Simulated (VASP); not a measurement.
# ZnPt7S16 (a cell with a defect) in VASP: electric field gradients with HSE06

Aim: the electric field gradients of ZnPt7S16 (a cell with a defect) with HSE06.

Program: VASP 6.6.1. These are calculated values, not measurements. Logs are shortened: lines on timing, memory, paths and dates and some standing lists are left out, and cuts for length are marked.

## 1. The cell of the first run

The cell holds a defect, 24 atoms: a = 7.142 Å, b = 7.142 Å, c = 9.541 Å, α = 90.00°, β = 90.00°, γ = 120.00°.

## 2. Electric field gradients, HSE06, collinear spin

Contents of POSCAR:

```
ZnPt7S16
1.0
    7.1418453620      0.0000000000      0.0000000000
   -3.5709226810      6.1850195134      0.0000000000
    0.0000000000      0.0000000000      9.5411745428
Pt S Zn
7 16 1
Direct
    0.0008867618      0.0002535247     -0.0001683401
    0.0008974978      0.0003406016      0.4999748947
    0.0008887951      0.5002360951     -0.0001959418
    0.0008941600      0.5003361225      0.4999957326
    0.5008962028      0.0002536958     -0.0001885496
    0.5008919090      0.0003523126      0.4999691838
    0.5008840347      0.5002469121     -0.0001836970
    0.3287747433      0.1560875845      0.3737819964
    0.1629274216      0.3312604254      0.1128127712
    0.3318817279      0.1623395443      0.8868205984
    0.1568089503      0.3282799382      0.6260530889
    0.3287399688      0.6725631622      0.3737638990
    0.1677078719      0.8336279867      0.1357269789
    0.3319074336      0.6691846749      0.8868074474
    0.1675817972      0.8336884560      0.6119690635
    0.8342233298      0.1670142054      0.3879468553
    0.6698774978      0.3313102852      0.1128039338
    0.8341232525      0.1668536187      0.8638939152
    0.6730578355      0.3281529412      0.6262189052
    0.8449557394      0.6723784834      0.3739232972
    0.6698794554      0.8381679928      0.1128225870
    0.8388696295      0.6692618811      0.8868068092
    0.6730107225      0.8446322099      0.6261903147
    0.5008886793      0.5003654224      0.5000062815
```

Contents of INCAR.step1:

```
SYSTEM = ZnPt7S16
PREC = Accurate
ENCUT = 520
ISMEAR = 0
SIGMA = 0.01
LREAL = Auto
LASPH = .TRUE.
NELM = 150
ALGO = Normal
ISIF = 2
LWAVE = .TRUE.
LCHARG = .FALSE.
ISPIN = 2
MAGMOM = -0.02 -0.02 -0.02 -0.02 -0.02 -0.02 -0.01 0.08 0.04 0.04 0.08 0.08 0.08 0.04 0.04 0.04 0.04 0.08 0.08 0.08 0.04 0.04 0.08 0
LORBIT = 11
NUPDOWN = 1.0
LMAXMIX = 4
GGA = PE
EDIFF = 1E-5
NELECT = 179.0
NBANDS = 111
LUSENCCL = .FALSE.
```

Contents of INCAR.step2:

```
SYSTEM = ZnPt7S16
PREC = Accurate
ENCUT = 520
EDIFF = 1E-8
ISMEAR = 0
SIGMA = 0.01
LREAL = Auto
LASPH = .TRUE.
NELM = 150
ALGO = Normal
ISIF = 2
LWAVE = .FALSE.
LCHARG = .FALSE.
ISPIN = 2
MAGMOM = -0.02 -0.02 -0.02 -0.02 -0.02 -0.02 -0.01 0.08 0.04 0.04 0.08 0.08 0.08 0.04 0.04 0.04 0.04 0.08 0.08 0.08 0.04 0.04 0.08 0
LORBIT = 11
NUPDOWN = 1.0
LMAXMIX = 4
GGA = PE
LHFCALC = .TRUE.
HFSCREEN = 0.2079
PRECFOCK = Fast
LEFG = .TRUE.
ISTART = 1
NELECT = 179.0
NBANDS = 111
LUSENCCL = .FALSE.
```

Contents of KPOINTS:

```
regular mesh
0
G
  1 1 1
  0 0 0
```

Potentials or basis: VASP PAW PBE potentials, release 64 (Pt, S, Zn).

Command:

```bash
> cat potpaw_PBE.64/Pt/POTCAR potpaw_PBE.64/S/POTCAR potpaw_PBE.64/Zn/POTCAR > POTCAR
> cp INCAR.step1 INCAR
> mpirun -np 1 vasp_std > vasp.out
> cp INCAR.step2 INCAR
> mpirun -np 1 vasp_std > vasp.out
```

OUTCAR:

```text
SYSTEM = ZnPt7S16
   PREC = Accurate
   ENCUT = 520
   EDIFF = 1E-8
   ISMEAR = 0
   LREAL = Auto
   LASPH = .TRUE.
   NELM = 150
   ISIF = 2
   ISPIN = 2
   LORBIT = 11
   NUPDOWN = 1.0
   GGA = PE
   LHFCALC = .TRUE.
   HFSCREEN = 0.2079
   PRECFOCK = Fast
   ISTART = 1
   NELECT = 179.0

 ion  position               nearest neighbor table
   1  0.001  0.000  1.000-   9 2.31  21 2.31  10 2.31  22 2.31  18 2.44  13 2.44
   2  0.001  0.000  0.500-  15 2.32  16 2.32  20 2.36  11 2.36   8 2.36  23 2.36
   3  0.001  0.500  1.000-  17 2.31  14 2.31   9 2.31  22 2.31  18 2.44  13 2.44
   4  0.001  0.500  0.500-  15 2.32  16 2.32  11 2.36  20 2.36  19 2.36  12 2.36
   5  0.501  0.000  1.000-  17 2.31  14 2.31  21 2.31  10 2.31  13 2.43  18 2.44
   6  0.501  0.000  0.500-  15 2.32  16 2.32  12 2.36   8 2.36  19 2.36  23 2.36
   7  0.501  0.500  1.000-  10 2.35  17 2.35  14 2.35  21 2.35   9 2.35  22 2.35
   8  0.329  0.156  0.374-   6 2.36   2 2.36  24 2.45
   9  0.163  0.331  0.113-   1 2.31   3 2.31   7 2.35
  10  0.332  0.162  0.887-   1 2.31   5 2.31   7 2.35
  11  0.157  0.328  0.626-   2 2.36   4 2.36  24 2.44
  12  0.329  0.673  0.374-   6 2.36   4 2.36  24 2.45
  13  0.168  0.834  0.136-   5 2.43   3 2.44   1 2.44
[... 8 lines left out ...]
  22  0.839  0.669  0.887-   1 2.31   3 2.31   7 2.35
  23  0.673  0.845  0.626-   6 2.36   2 2.36  24 2.45
  24  0.501  0.500  0.500-  11 2.44  20 2.44  23 2.45   8 2.45  12 2.45  19 2.45

  LATTYP: Found a hexagonal cell.
 ALAT       =     7.1418453620
 C/A-ratio  =     1.3359536729

  Lattice vectors:

 A1 = (   7.1418453620,   0.0000000000,   0.0000000000)
 A2 = (  -3.5709226810,   6.1850195134,   0.0000000000)
 A3 = (   0.0000000000,   0.0000000000,   9.5411745428)

Analysis of symmetry for initial positions (statically):
=====================================================================
 Subroutine PRICEL returns:
 Original cell was already a primitive cell.

 Routine SETGRP: Setting up the symmetry group for a
 hexagonal supercell.

 Subroutine GETGRP returns: Found  1 space group operations
 (whereof  1 operations were pure point group operations)
 out of a pool of 24 trial point group operations.

The static configuration has the point symmetry C_1 .

Analysis of symmetry for dynamics (positions and initial velocities):
=====================================================================
 Subroutine PRICEL returns:
 Original cell was already a primitive cell.

 Routine SETGRP: Setting up the symmetry group for a
 hexagonal supercell.

 Subroutine GETGRP returns: Found  1 space group operations
 (whereof  1 operations were pure point group operations)
 out of a pool of 24 trial point group operations.

The dynamic configuration has the point symmetry C_1 .

Analysis of structural, dynamic, and magnetic symmetry:
=====================================================================
 Subroutine PRICEL returns:
 Original cell was already a primitive cell.

 Routine SETGRP: Setting up the symmetry group for a
 hexagonal supercell.

 Subroutine GETGRP returns: Found  1 space group operations
 (whereof  1 operations were pure point group operations)
 out of a pool of 24 trial point group operations.

The overall configuration has the point symmetry C_1 .

 Subroutine INISYM returns: Found  1 space group operations
 (whereof  1 operations are pure point group operations),
 and found     1 'primitive' translations

----------------------------------------------------------------------------------------

                                     Primitive cell

  volume of cell :     421.4571

  direct lattice vectors                    reciprocal lattice vectors
     7.141845362  0.000000000  0.000000000     0.140019834  0.080840489 -0.000000000
    -3.570922681  6.185019513  0.000000000     0.000000000  0.161680977  0.000000000
[... 156 lines left out ...]
  ext. energy  EPLUGINS =         0.00000000
  ---------------------------------------------------
  free energy    TOTEN  =      -139.83125550 eV

  energy without entropy =     -139.83125550  energy(sigma->0) =     -139.83125550

 E-fermi :   6.3164     XC(G=0):  -8.9296

 val. band max:        6.6873411887   @ k =   0.0000   0.0000   0.0000
 cond. band min:       7.4845362825   @ k =   0.0000   0.0000   0.0000
 fundamental gap:      0.7971950938
 Fermi energy:         6.7561677970

 spin component 1

 k-point     1 :       0.0000    0.0000    0.0000
  band No.  band energies     occupation
      1     -11.0644      1.00000
      2     -10.0728      1.00000
      3      -9.1230      1.00000
      4      -9.1223      1.00000
      5      -8.7741      1.00000
      6      -8.7180      1.00000
[... 93 lines left out ...]
    100       9.7674      0.00000
    101       9.7686      0.00000
 Fermi energy:         6.3164001897

 spin component 2

 k-point     1 :       0.0000    0.0000    0.0000
  band No.  band energies     occupation
      1     -10.9985      1.00000
      2      -9.9803      1.00000
      3      -9.0644      1.00000
      4      -9.0636      1.00000
      5      -8.6632      1.00000
      6      -8.6500      1.00000
[... 93 lines left out ...]
    100       9.8201      0.00000
    101       9.8212      0.00000
 [bands above 101 left out]

------------------------ aborting loop because EDIFF is reached ----------------------------------------

  FORCE on cell =-STRESS in cart. coord.  units (eV):
  Direction    XX          YY          ZZ          XY          YZ          ZX
  --------------------------------------------------------------------------------------
  -------------------------------------------------------------------------------------
  Total       15.4220578     15.3737306     25.6815020     -0.0464682      0.0085841     -0.0267423
  in kB       58.6272539     58.4435370     97.6287312     -0.1766497      0.0326327     -0.1016613
  external PRESSURE =      71.5665074 kB  Pullay stress =       0.0000000 kB

 VOLUME and BASIS-vectors are now :
 -----------------------------------------------------------------------------
  energy-cutoff  :      520.00
  volume of cell :      421.46
      direct lattice vectors                 reciprocal lattice vectors
     7.141845362  0.000000000  0.000000000     0.140019834  0.080840489 -0.000000000
    -3.570922681  6.185019513  0.000000000     0.000000000  0.161680977  0.000000000
     0.000000000  0.000000000  9.541174543     0.000000000 -0.000000000  0.104808899

 POSITION                                       TOTAL-FORCE (eV/Angst)
 -----------------------------------------------------------------------------------
      0.00543      0.00157      9.53957         0.003672     -0.000972     -0.001983
      0.00519      0.00211      4.77035        -0.000968      0.000354     -0.001267
     -1.77996      3.09397      9.53931         0.001753      0.002369     -0.000064
     -1.78028      3.09459      4.77055        -0.000704      0.002358     -0.003656
      3.57642      0.00157      9.53938         0.001491     -0.000560     -0.001455
      3.57603      0.00218      4.77029         0.000393      0.002175      0.000143
[... 16 lines left out ...]
      1.79042      5.22407      5.97459         0.001485      0.081277     -0.100527
      1.79050      3.09477      4.77065         0.000268     -0.001124     -0.001329
 -----------------------------------------------------------------------------------
    total drift:                                0.010445      0.008244     -0.002289

  FREE ENERGIE OF THE ION-ELECTRON SYSTEM (eV)
  ---------------------------------------------------
  free  energy   TOTEN  =      -139.8312555033 eV

  energy  without entropy=     -139.8312555033  energy(sigma->0) =     -139.83125550

 Electric field gradients (V/A^2)
---------------------------------------------------------------------
 ion       V_xx      V_yy      V_zz      V_xy      V_xz      V_yz
---------------------------------------------------------------------
   1     -11.052  -110.744   121.797   -86.212    89.063   -51.535
   2     -56.113   -70.658   126.770   -11.973    63.129   -36.764
   3    -160.324    38.520   121.804    -0.035     0.008   102.787
   4     -77.253   -49.474   126.727     0.109     0.037    73.095
   5     -11.433  -110.311   121.743    85.378   -88.095   -51.029
   6     -56.177   -70.265   126.443    11.927   -63.406   -36.846
[... 16 lines left out ...]
  23      82.085   -66.234   -15.852     0.083     0.025   -90.629
  24     -18.319   -18.167    36.485    -0.300     0.382     0.108
---------------------------------------------------------------------

 Electric field gradients after diagonalization (V/A^2)
 (convention: |V_zz| > |V_xx| > |V_yy|)
----------------------------------------------------------------------
 ion       V_xx      V_yy      V_zz     asymmetry (V_yy - V_xx)/ V_zz
----------------------------------------------------------------------
   1    -160.483   -30.731   191.214       0.679
   2     -77.476   -75.648   153.125       0.012
   3    -160.324   -30.740   191.063       0.678
   4     -77.259   -75.843   153.102       0.009
   5    -159.531   -30.356   189.888       0.680
   6     -77.106   -75.909   153.015       0.008
[... 16 lines left out ...]
  23      82.085    53.022  -135.107       0.215
  24     -18.555   -17.934    36.488       0.017
----------------------------------------------------------------------

           NMR quadrupolar parameters

 Cq : quadrupolar parameter    Cq=e*Q*V_zz/h
 eta: asymmetry parameters     (V_yy - V_xx)/ V_zz
 Q  : nuclear electric quadrupole moment in mb (millibarn)
----------------------------------------------------------------------
 ion       Cq(MHz)       eta       Q (mb)
----------------------------------------------------------------------
   1       0.462       0.679       1.000
   2       0.370       0.012       1.000
   3       0.462       0.678       1.000
   4       0.370       0.009       1.000
   5       0.459       0.680       1.000
   6       0.370       0.008       1.000
[... 16 lines left out ...]
  23      -0.327       0.215       1.000
  24       0.088       0.017       1.000
----------------------------------------------------------------------

 total charge

# of ion       s       p       d       tot
------------------------------------------
    1        0.804   0.852   8.038   9.694
    2        0.770   0.866   8.034   9.671
    3        0.804   0.852   8.038   9.694
    4        0.770   0.866   8.034   9.671
    5        0.804   0.852   8.038   9.694
    6        0.770   0.866   8.034   9.671
[... 16 lines left out ...]
   23        1.354   2.360   0.000   3.714
   24        0.504   0.457   9.856  10.816
--------------------------------------------------
tot         27.753  43.667  66.115 137.535

 magnetization (x)

# of ion       s       p       d       tot
------------------------------------------
    1       -0.003  -0.002  -0.020  -0.025
    2       -0.003  -0.003  -0.015  -0.022
    3       -0.003  -0.002  -0.020  -0.025
    4       -0.003  -0.003  -0.015  -0.022
    5       -0.003  -0.002  -0.020  -0.025
    6       -0.003  -0.003  -0.015  -0.022
[... 16 lines left out ...]
   23        0.002   0.072   0.000   0.074
   24       -0.003  -0.001   0.001  -0.003
--------------------------------------------------
tot          0.001   0.806  -0.114   0.693
```

It took 4.3 min on 1 × NVIDIA H100 80GB with 1 thread of Intel Xeon Platinum 8481C at 2.70GHz (Sapphire Rapids), shared host; peak memory 1.4 GiB.

What came out:

| Property | Result |
| --- | --- |
| Free energy | -139.8313 eV |
| Largest force | 0.506 eV/Å |
| Net moment | 1.00 μB per cell |
| Site moments | Pt -0.03, -0.02, -0.01 (each value once); S +0.07, +0.03, +0.04 (each value once); Zn -0.00 μB |
| Largest electric field gradient by atom | Pt +191.2, +153.1, +191.1, +189.9, +153.0, +161.8 (each value once); S -135.4, -56.2, -56.1, -135.1, -135.3, -5.8, -53.2, -5.7, -135.2 (each value once); Zn +36.5 V/Å² |
| Valence electrons inside the program's atomic spheres | Pt 9.69, 9.67 (each value once); S 3.71, 3.69, 3.59 (each value once); Zn 10.82 |

Forces on the atoms (eV/Å):
```
Pt   0.004 -0.001 -0.002
Pt  -0.001  0.000 -0.001
Pt   0.002  0.002  0.000
Pt  -0.001  0.002 -0.004
Pt   0.001 -0.001 -0.001
Pt   0.000  0.002  0.000
Pt   0.003  0.002 -0.001
S    0.002 -0.081  0.099
S    0.016  0.012 -0.065
S    0.002  0.018  0.068
S   -0.072 -0.041 -0.097
S   -0.066  0.037  0.098
S   -0.007 -0.001 -0.503
S    0.016 -0.010  0.068
S   -0.002 -0.001 -0.100
S    0.000  0.000  0.103
S   -0.019  0.009 -0.065
S   -0.001  0.002  0.506
S    0.069 -0.040 -0.099
S    0.074  0.040  0.096
S   -0.003 -0.020 -0.066
S   -0.020 -0.013  0.070
S    0.001  0.081 -0.101
Zn   0.000 -0.001 -0.001
```

Electric field gradients, principal values (V/Å²):
| atom | least | middle | greatest (by size) |
| --- | --- | --- | --- |
| 1 Pt | -30.731 | -160.483 | 191.214 |
| 2 Pt | -75.648 | -77.476 | 153.125 |
| 3 Pt | -30.740 | -160.324 | 191.063 |
| 4 Pt | -75.843 | -77.259 | 153.102 |
| 5 Pt | -30.356 | -159.531 | 189.888 |
| 6 Pt | -75.909 | -77.106 | 153.015 |
| 7 Pt | -80.687 | -81.130 | 161.817 |
| 8 S | 53.136 | 82.306 | -135.442 |
| 9 S | 19.225 | 36.950 | -56.175 |
| 10 S | 19.278 | 36.849 | -56.127 |
| 11 S | 53.009 | 82.131 | -135.140 |
| 12 S | 53.067 | 82.240 | -135.307 |
| 13 S | 2.833 | 2.927 | -5.760 |
| 14 S | 19.278 | 36.816 | -56.094 |
| 15 S | 26.596 | 26.633 | -53.229 |
| 16 S | 26.565 | 26.597 | -53.162 |
| 17 S | 19.317 | 36.879 | -56.197 |
| 18 S | 2.806 | 2.901 | -5.707 |
| 19 S | 53.066 | 82.143 | -135.209 |
| 20 S | 53.134 | 82.306 | -135.440 |
| 21 S | 19.316 | 36.838 | -56.155 |
| 22 S | 19.211 | 36.897 | -56.108 |
| 23 S | 53.022 | 82.085 | -135.107 |
| 24 Zn | -17.934 | -18.555 | 36.488 |

Caveat: the k points lie up to 1.02 Å⁻¹ apart, too coarse for converged energies, forces and pressures; the cell carries a net charge on a neutralising background, which shifts energy and pressure; the cell is charged against a uniform background, so pressure and absolute levels hang on convention; without QUAD_EFG the Cq values of the log hold for a quadrupole moment of 1 mb, not for the nuclei; the PAW data sets were made with another functional, which shifts forces and pressure a little; spin-orbit coupling is left out, which moves the levels of the heavy elements; the total moment is fixed, so each spin has its own Fermi level and the state may be an excited one.
